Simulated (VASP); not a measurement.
# RbIO3 (R3m) in VASP: further runs

One crystal, RbIO3, is run at these levels: LDA; tasks: single point.

Program: VASP 6.6.1. These are calculated values, not measurements. Logs are shortened: lines on timing, memory, paths and dates and some standing lists are left out, and cuts for length are marked.

### Step 1. The structure

The structure is trigonal, space group R3m (No. 160). Conventional cell: a = 6.375 Å, b = 6.375 Å, c = 7.866 Å, α = 90.00°, β = 90.00°, γ = 120.00°. Rb (site symmetry 3m) is surrounded by 12 O at 3.09 to 3.36 Å. I (site symmetry 3m) is surrounded by 3 O at 1.82 Å. O (site symmetry m) is surrounded by 1 I at 1.82 Å.

The cell comes from a database or a generator and needn't be the stable form of this composition.

### Step 2. Single point, LDA

Input file INCAR:

```
SYSTEM = RbIO3
PREC = Accurate
ENCUT = 520
EDIFF = 1E-7
ISMEAR = 0
SIGMA = 0.05
LREAL = .False.
LASPH = .True.
NELM = 100
ALGO = Fast
ISIF = 2
LWAVE = .False.
LCHARG = .False.
GGA = CA
NBANDS = 25
```

Input file KPOINTS:

```
Automatic mesh
0
Gamma
  6 6 6
  0 0 0
```

Input file POSCAR:

```
RbIO3
1.0
    3.1877289266      1.8404361539      2.6221107206
   -3.1877289266      1.8404361539      2.6221107206
    0.0000000000     -3.6808723078      2.6221107206
Rb I O
1 1 3
Direct
    0.5156429500      0.5156429500      0.5156429500
    0.0010502000      0.0010502000      0.0010502000
    0.0365325900      0.6019416700      0.0365325900
    0.0365325900      0.0365325900      0.6019416700
    0.6019416700      0.0365325900      0.0365325900
```

Potentials or basis: VASP PAW LDA potentials, release 64 (Rb_sv, I, O).

Command:

```sh
> cat potpaw_LDA.64/Rb_sv/POTCAR potpaw_LDA.64/I/POTCAR potpaw_LDA.64/O/POTCAR > POTCAR
> mpirun -np 1 vasp_std > vasp.out
```

OUTCAR:

```text
SYSTEM = RbIO3
   PREC = Accurate
   ENCUT = 520
   EDIFF = 1E-7
   ISMEAR = 0
   LREAL = .False.
   LASPH = .True.
   NELM = 100
   ISIF = 2
   GGA = CA

 ion  position               nearest neighbor table
   1  0.516  0.516  0.516-   3 3.09   5 3.09   4 3.09   4 3.21   4 3.21   5 3.21   3 3.21   5 3.21
                             3 3.21   5 3.36   3 3.36   4 3.36   2 3.82   2 3.87   2 3.87   2 3.87
   2  0.001  0.001  0.001-   3 1.82   5 1.82   4 1.82   3 2.73   5 2.73   4 2.73   1 3.82   1 3.87
                             1 3.87   1 3.87   1 3.95   1 3.95   1 3.95   1 4.05
   3  0.037  0.602  0.037-   2 1.82   2 2.73   1 3.09   1 3.21   1 3.21   1 3.36
   4  0.037  0.037  0.602-   2 1.82   2 2.73   1 3.09   1 3.21   1 3.21   1 3.36
   5  0.602  0.037  0.037-   2 1.82   2 2.73   1 3.09   1 3.21   1 3.21   1 3.36

  LATTYP: Found a trigonal (rhomboedric) cell.
 ALAT       =     4.5193235752
 COS(alpha) =     0.0049477451

  Lattice vectors:

 A1 = (   3.1877289266,   1.8404361539,   2.6221107206)
 A2 = (  -3.1877289266,   1.8404361539,   2.6221107206)
 A3 = (   0.0000000000,  -3.6808723078,   2.6221107206)

Analysis of symmetry for initial positions (statically):
=====================================================================
 Subroutine PRICEL returns:
 Original cell was already a primitive cell.

 Routine SETGRP: Setting up the symmetry group for a
 trigonal (rhombohedral) supercell.

 Subroutine GETGRP returns: Found  6 space group operations
 (whereof  6 operations were pure point group operations)
 out of a pool of 12 trial point group operations.

The static configuration has the point symmetry C_3v.

Analysis of symmetry for dynamics (positions and initial velocities):
=====================================================================
 Subroutine PRICEL returns:
 Original cell was already a primitive cell.

 Routine SETGRP: Setting up the symmetry group for a
 trigonal (rhombohedral) supercell.

 Subroutine GETGRP returns: Found  6 space group operations
 (whereof  6 operations were pure point group operations)
 out of a pool of 12 trial point group operations.

The dynamic configuration has the point symmetry C_3v.

 Subroutine INISYM returns: Found  6 space group operations
 (whereof  6 operations are pure point group operations),
 and found     1 'primitive' translations

----------------------------------------------------------------------------------------

                                     Primitive cell

  volume of cell :      92.3006

  direct lattice vectors                    reciprocal lattice vectors
     3.187728927  1.840436154  2.622110721     0.156851480  0.090558244  0.127124050
    -3.187728927  1.840436154  2.622110721    -0.156851480  0.090558244  0.127124050
     0.000000000 -3.680872308  2.622110721     0.000000000 -0.181116488  0.127124050

  length of vectors
     4.519323575  4.519323575  4.519323575     0.221277442  0.221277442  0.221277442

  position of ions in fractional coordinates (direct lattice)
     0.515642950  0.515642950  0.515642950
     0.001050200  0.001050200  0.001050200
     0.036532590  0.601941670  0.036532590
     0.036532590  0.036532590  0.601941670
     0.601941670  0.036532590  0.036532590

  ion indices of the primitive-cell ions
   primitive index   ion index
                 1           1
                 2           2
                 3           3
                 4           4
                 5           5

----------------------------------------------------------------------------------------

 KPOINTS: Automatic mesh

Automatic generation of k-mesh.
 Grid dimensions read from file:
 generate k-points for:    6    6    6

 Generating k-lattice:

  Cartesian coordinates                     Fractional coordinates (reciprocal lattice)
     0.026141913  0.015093041  0.021187342     0.166666667  0.000000000  0.000000000
    -0.026141913  0.015093041  0.021187342     0.000000000  0.166666667  0.000000000
     0.000000000 -0.030186081  0.021187342     0.000000000  0.000000000  0.166666667

  Length of vectors
     0.036879574  0.036879574  0.036879574

  Shift w.r.t. Gamma in fractional coordinates (k-lattice)
     0.000000000  0.000000000  0.000000000

 Subroutine IBZKPT returns following result:
 ===========================================

 Found     32 irreducible k-points:

 Following reciprocal coordinates:
            Coordinates               Weight
  0.000000  0.000000  0.000000      1.000000
  0.166667 -0.000000  0.000000      6.000000
  0.333333 -0.000000 -0.000000      6.000000
  0.500000 -0.000000  0.000000      3.000000
  0.166667  0.166667  0.000000      6.000000
  0.333333  0.166667  0.000000     12.000000
[... 16 lines left out ...]
  0.500000  0.500000  0.166667      6.000000
 -0.333333  0.500000  0.166667     12.000000
 [... further k-points ...]
   k-points           NKPTS =     32   k-points in BZ     NKDIM =     32   number of bands    NBANDS=     25
   number of dos      NEDOS =    301   number of ions     NIONS =      5
   total plane-waves  NPLWV =  46656
   dimension x,y,z NGX =    36 NGY =   36 NGZ =   36
   dimension x,y,z NGXF=    72 NGYF=   72 NGZF=   72
   ions per type =               1   1   3
   NGX,Y,Z   is equivalent  to a cutoff of  13.24, 13.24, 13.24 a.u.
   NGXF,Y,Z  is equivalent  to a cutoff of  26.49, 26.49, 26.49 a.u.
 SYSTEM =  RbIO3
   PREC   = accura    normal or accurate (medium, high low for compatibility)
   ISTART =      0    job   : 0-new  1-cont  2-samecut
   ICHARG =      2    charge: 1-file 2-atom 10-const
   ISPIN  =      1    spin polarized calculation?
   LNONCOLLINEAR =      F non collinear calculations
   LSORBIT =      F    spin-orbit coupling
   LASPH  =      T    aspherical Exc in radial PAW
   ENCUT  =  520.0 eV  38.22 Ry    6.18 a.u.   8.40  8.40  8.40*2*pi/ulx,y,z
   NELM   =    100;   NELMIN=  2; NELMDL= -5     # of ELM steps
   EDIFF  = 0.1E-06   stopping-criterion for ELM
   LREAL  =      F    real-space projection
   EDIFFG = 0.1E-05   stopping-criterion for IOM
   NSW    =      0    number of steps for IOM
   IBRION =     -1    ionic relax: 0-MD 1-quasi-New 2-CG
   NFREE  =      0    steps in history (QN), initial steepest desc. (CG)
   ISIF   =      2    stress and relaxation
   ISYM   =      2    0-nonsym 1-usesym 2-fastsym
   POTIM  = 0.5000    time-step for ionic-motion
   TEBEG  =    0.0;   TEEND  =   0.0 temperature during run
   PSTRESS=    0.0 pullay stress
   NELECT =      34.0000    total number of electrons
   NUPDOWN=      -1.0000    fix difference up-down
   EMIN   =  10.00;   EMAX   =-10.00  energy-range for DOS
   EFERMI =   0.00;   METHOD = LEGACY
   ISMEAR =     0;   SIGMA  =   0.05  broadening in eV -4-tet -1-fermi 0-gaus
   EFERMI_NEDOS =   21; number of points for ismear=-14 and -15
   IALGO  =     68    algorithm
   IMIX   =      4    mixing-type and parameters
     AMIX     =   0.40;   BMIX     =  1.00
     AMIX_MAG =   1.60;   BMIX_MAG =  1.00
  volume/ion in A,a.u.               =      18.46       124.58
  Fermi-wavevector in a.u.,A,eV,Ry     =   1.173545  2.217678 18.738043  1.377207
  Thomas-Fermi vector in A             =   2.309956
   LORBIT       =      0    0 simple, 1 ext, 2 COOP (PROOUT), +10 PAW based schemes
   GGA     = CA    functional components
   LHFCALC =     F    Hartree Fock is set to
   AEXX    =    0.0000 exact exchange contribution
   IVDW    =     0    specifies the selected vdW correction
   LEPSILON=     F    determine dielectric tensor
   LRPA    =     F    only Hartree local field effects (RPA)
 non-spin polarized calculation
 RMM-DIIS sequential band-by-band and
 Gauss-broadening in eV      SIGMA  =   0.05
  energy-cutoff  :      520.00
  volume of cell :       92.30
 maximum number of plane-waves:      2517
 NGX is ok and might be reduce to    36
   NGX = 17   NGY = 17   NGZ = 17

 number of electron      34.0000005 magnetization

 Free energy of the ion-electron system (eV)
  ---------------------------------------------------
  ext. energy  EPLUGINS =         0.00000000
  ---------------------------------------------------
  free energy    TOTEN  =       -25.23655883 eV

  energy without entropy =      -25.23655883  energy(sigma->0) =      -25.23655883

 E-fermi :   1.6365     XC(G=0):  -9.6413

 val. band max:        1.4281078540   @ k =   0.5000   0.5000   0.5000
 cond. band min:       4.1611158492   @ k =   0.5000   0.5000   0.5000
 fundamental gap:      2.7330079952
 Fermi energy:         1.6364638175

 k-point     1 :       0.0000    0.0000    0.0000
  band No.  band energies     occupation
      1     -22.8467      2.00000
      2     -18.5842      2.00000
      3     -15.3617      2.00000
      4     -15.3617      2.00000
      5      -7.7105      2.00000
      6      -7.0675      2.00000
[... 17 lines left out ...]
     24      10.1602      0.00000
     25      10.1667      0.00000

 k-point     2 :       0.1667   -0.0000    0.0000
  band No.  band energies     occupation
      1     -22.8432      2.00000
      2     -18.5517      2.00000
      3     -15.4252      2.00000
      4     -15.3595      2.00000
      5      -7.9864      2.00000
      6      -7.0959      2.00000
[... 17 lines left out ...]
     24       9.9065      0.00000
     25      10.6088      0.00000

 k-point     3 :       0.3333   -0.0000   -0.0000
  band No.  band energies     occupation
      1     -22.8361      2.00000
      2     -18.4829      2.00000
      3     -15.5562      2.00000
      4     -15.3552      2.00000
      5      -8.4029      2.00000
      6      -7.0972      2.00000
[... 17 lines left out ...]
     24      10.1083      0.00000
     25      11.4231      0.00000

 k-point     4 :       0.5000   -0.0000    0.0000
  band No.  band energies     occupation
      1     -22.8325      2.00000
      2     -18.4464      2.00000
      3     -15.6239      2.00000
      4     -15.3532      2.00000
      5      -8.5699      2.00000
      6      -7.0890      2.00000
[... 17 lines left out ...]
     24      10.6529      0.00000
     25      10.9046      0.00000

 k-point     5 :       0.1667    0.1667    0.0000
  band No.  band energies     occupation
      1     -22.8400      2.00000
      2     -18.5175      2.00000
      3     -15.4521      2.00000
      4     -15.3920      2.00000
      5      -8.2718      2.00000
      6      -7.0560      2.00000
[... 17 lines left out ...]
     24      10.3597      0.00000
     25      10.5024      0.00000

 k-point     6 :       0.3333    0.1667    0.0000
  band No.  band energies     occupation
      1     -22.8335      2.00000
      2     -18.4453      2.00000
      3     -15.5680      2.00000
      4     -15.4009      2.00000
      5      -8.6729      2.00000
      6      -7.0755      2.00000
[... 17 lines left out ...]
     24      10.4486      0.00000
     25      11.0947      0.00000
[... 393 lines left out ...]
 k-point    21 :      -0.3333    0.3333    0.1667
  band No.  band energies     occupation
      1     -22.8259      2.00000
      2     -18.3272      2.00000
      3     -15.6245      2.00000
      4     -15.5138      2.00000
      5      -9.2886      2.00000
      6      -7.1127      2.00000
[... 17 lines left out ...]
     24      10.6468      0.00000
     25      10.8581      0.00000

 k-point    22 :      -0.1667    0.3333    0.1667
  band No.  band energies     occupation
      1     -22.8309      2.00000
      2     -18.4070      2.00000
      3     -15.5745      2.00000
      4     -15.4520      2.00000
      5      -8.8931      2.00000
      6      -7.0964      2.00000
[... 17 lines left out ...]
     24      10.4612      0.00000
     25      11.0838      0.00000

 k-point    23 :       0.5000    0.5000    0.1667
  band No.  band energies     occupation
      1     -22.8213      2.00000
      2     -18.2396      2.00000
      3     -15.7002      2.00000
      4     -15.5559      2.00000
      5      -9.6106      2.00000
      6      -7.1291      2.00000
[... 17 lines left out ...]
     24      10.8926      0.00000
     25      11.7514      0.00000

 k-point    24 :      -0.3333    0.5000    0.1667
  band No.  band energies     occupation
      1     -22.8235      2.00000
      2     -18.2831      2.00000
      3     -15.6686      2.00000
      4     -15.5327      2.00000
      5      -9.4381      2.00000
      6      -7.1174      2.00000
[... 17 lines left out ...]
     24      10.8950      0.00000
     25      11.1644      0.00000

 [... further k-points ...]
[... 5 lines left out ...]
  --------------------------------------------------------------------------------------
  -------------------------------------------------------------------------------------
  Total       -1.4301732     -1.4301732     -1.4380827     -0.0000000      0.0000000      0.0000000
  in kB      -24.8253168    -24.8253168    -24.9626121     -0.0000000      0.0000000      0.0000000
  external PRESSURE =     -24.8710819 kB  Pullay stress =       0.0000000 kB

 VOLUME and BASIS-vectors are now :
 -----------------------------------------------------------------------------
  energy-cutoff  :      520.00
  volume of cell :       92.30
      direct lattice vectors                 reciprocal lattice vectors
     3.187728927  1.840436154  2.622110721     0.156851480  0.090558244  0.127124050
    -3.187728927  1.840436154  2.622110721    -0.156851480  0.090558244  0.127124050
     0.000000000 -3.680872308  2.622110721     0.000000000 -0.181116488  0.127124050

 POSITION                                       TOTAL-FORCE (eV/Angst)
 -----------------------------------------------------------------------------------
      0.00000      0.00000      4.05622         0.000000     -0.000000     -0.055998
      0.00000      0.00000      0.00826         0.000000     -0.000000      0.365243
     -1.80237      1.04060      1.76994         0.149312     -0.086205     -0.103082
      0.00000     -2.08120      1.76994         0.000000      0.172410     -0.103082
      1.80237      1.04060      1.76994        -0.149312     -0.086205     -0.103082
 -----------------------------------------------------------------------------------
    total drift:                               -0.000000      0.000000     -0.000125

  FREE ENERGIE OF THE ION-ELECTRON SYSTEM (eV)
  ---------------------------------------------------
  free  energy   TOTEN  =       -25.2365588293 eV

  energy  without entropy=      -25.2365588293  energy(sigma->0) =      -25.23655883
```

It took 1.8 min on 1 thread of Intel Xeon Platinum 8488C (Sapphire Rapids), shared host; peak memory 0.21 GiB.

What came out:

```yaml
Free_energy: -25.2366 eV
Pressure: -2.5 GPa
Largest_force: 0.365 eV/Å
Band_gap_on_the_k_mesh: 2.73 eV, direct
```

Forces on the atoms (eV/Å):
```
Rb   0.000  0.000 -0.056
I    0.000  0.000  0.365
O    0.149 -0.086 -0.103
O    0.000  0.172 -0.103
O   -0.149 -0.086 -0.103
```

Caveat: spin-orbit coupling is left out, which moves the levels of the heavy elements.

### Step 3. Single point, LDA

Input file INCAR:

```
SYSTEM = RbIO3
  ALGO = Fast
  EDIFF = 1E-6
  ENCUT = 520
  GGA = CA
  ISIF = 2
  ISMEAR = 0
  LASPH = .TRUE.
  LCHARG = .TRUE.
  LELF = .TRUE.
  LREAL = .FALSE.
  LVHAR = .TRUE.
  LWAVE = .FALSE.
  NBANDS = 25
  NELM = 100
  PREC = Accurate
  SIGMA = 0.05
```

Input file KPOINTS:

```
k-points
0
G
  6 6 6
  0 0 0
```

POSCAR is that of step 2.

Potentials or basis: VASP PAW LDA potentials, release 64 (Rb_sv, I, O).

Command:

```sh
> cat potpaw_LDA.64/Rb_sv/POTCAR potpaw_LDA.64/I/POTCAR potpaw_LDA.64/O/POTCAR > POTCAR
> mpirun -np 1 vasp_std > vasp.out
```

Run time: 90 s. Hardware: 1 thread of Intel Xeon Platinum 8488C (Sapphire Rapids), shared host; peak memory 0.22 GiB.

Results (log left out):

```yaml
Free_energy: -25.2366 eV
Pressure: -2.5 GPa
Largest_force: 0.365 eV/Å
Band_gap_on_the_k_mesh: 2.73 eV, direct
```

Forces on the atoms (eV/Å):
```
Rb   0.000  0.000 -0.056
I    0.000  0.000  0.365
O    0.149 -0.086 -0.103
O    0.000  0.173 -0.103
O   -0.149 -0.086 -0.103
```

Levels at points of the mesh, in eV from the valence-band top:
```csv
k point,band 15,band 16,band 17,band 18,band 19,band 20
"(0.00, 0.00, 0.00)",-1.26,-1.25,-1.09,5.25,6.79,6.79
"(0.50, 0.00, 0.00)",-1.38,-1.12,-1.04,4.21,6.33,6.55
"(0.50, 0.50, 0.00)",-1.33,-0.69,-0.49,3.39,4.03,6.12
"(0.50, 0.50, 0.50)",-0.97,-0.56,0.00,2.73,2.73,4.12
```

Caveat: spin-orbit coupling is left out, which moves the levels of the heavy elements. A k mesh can miss the band edges.
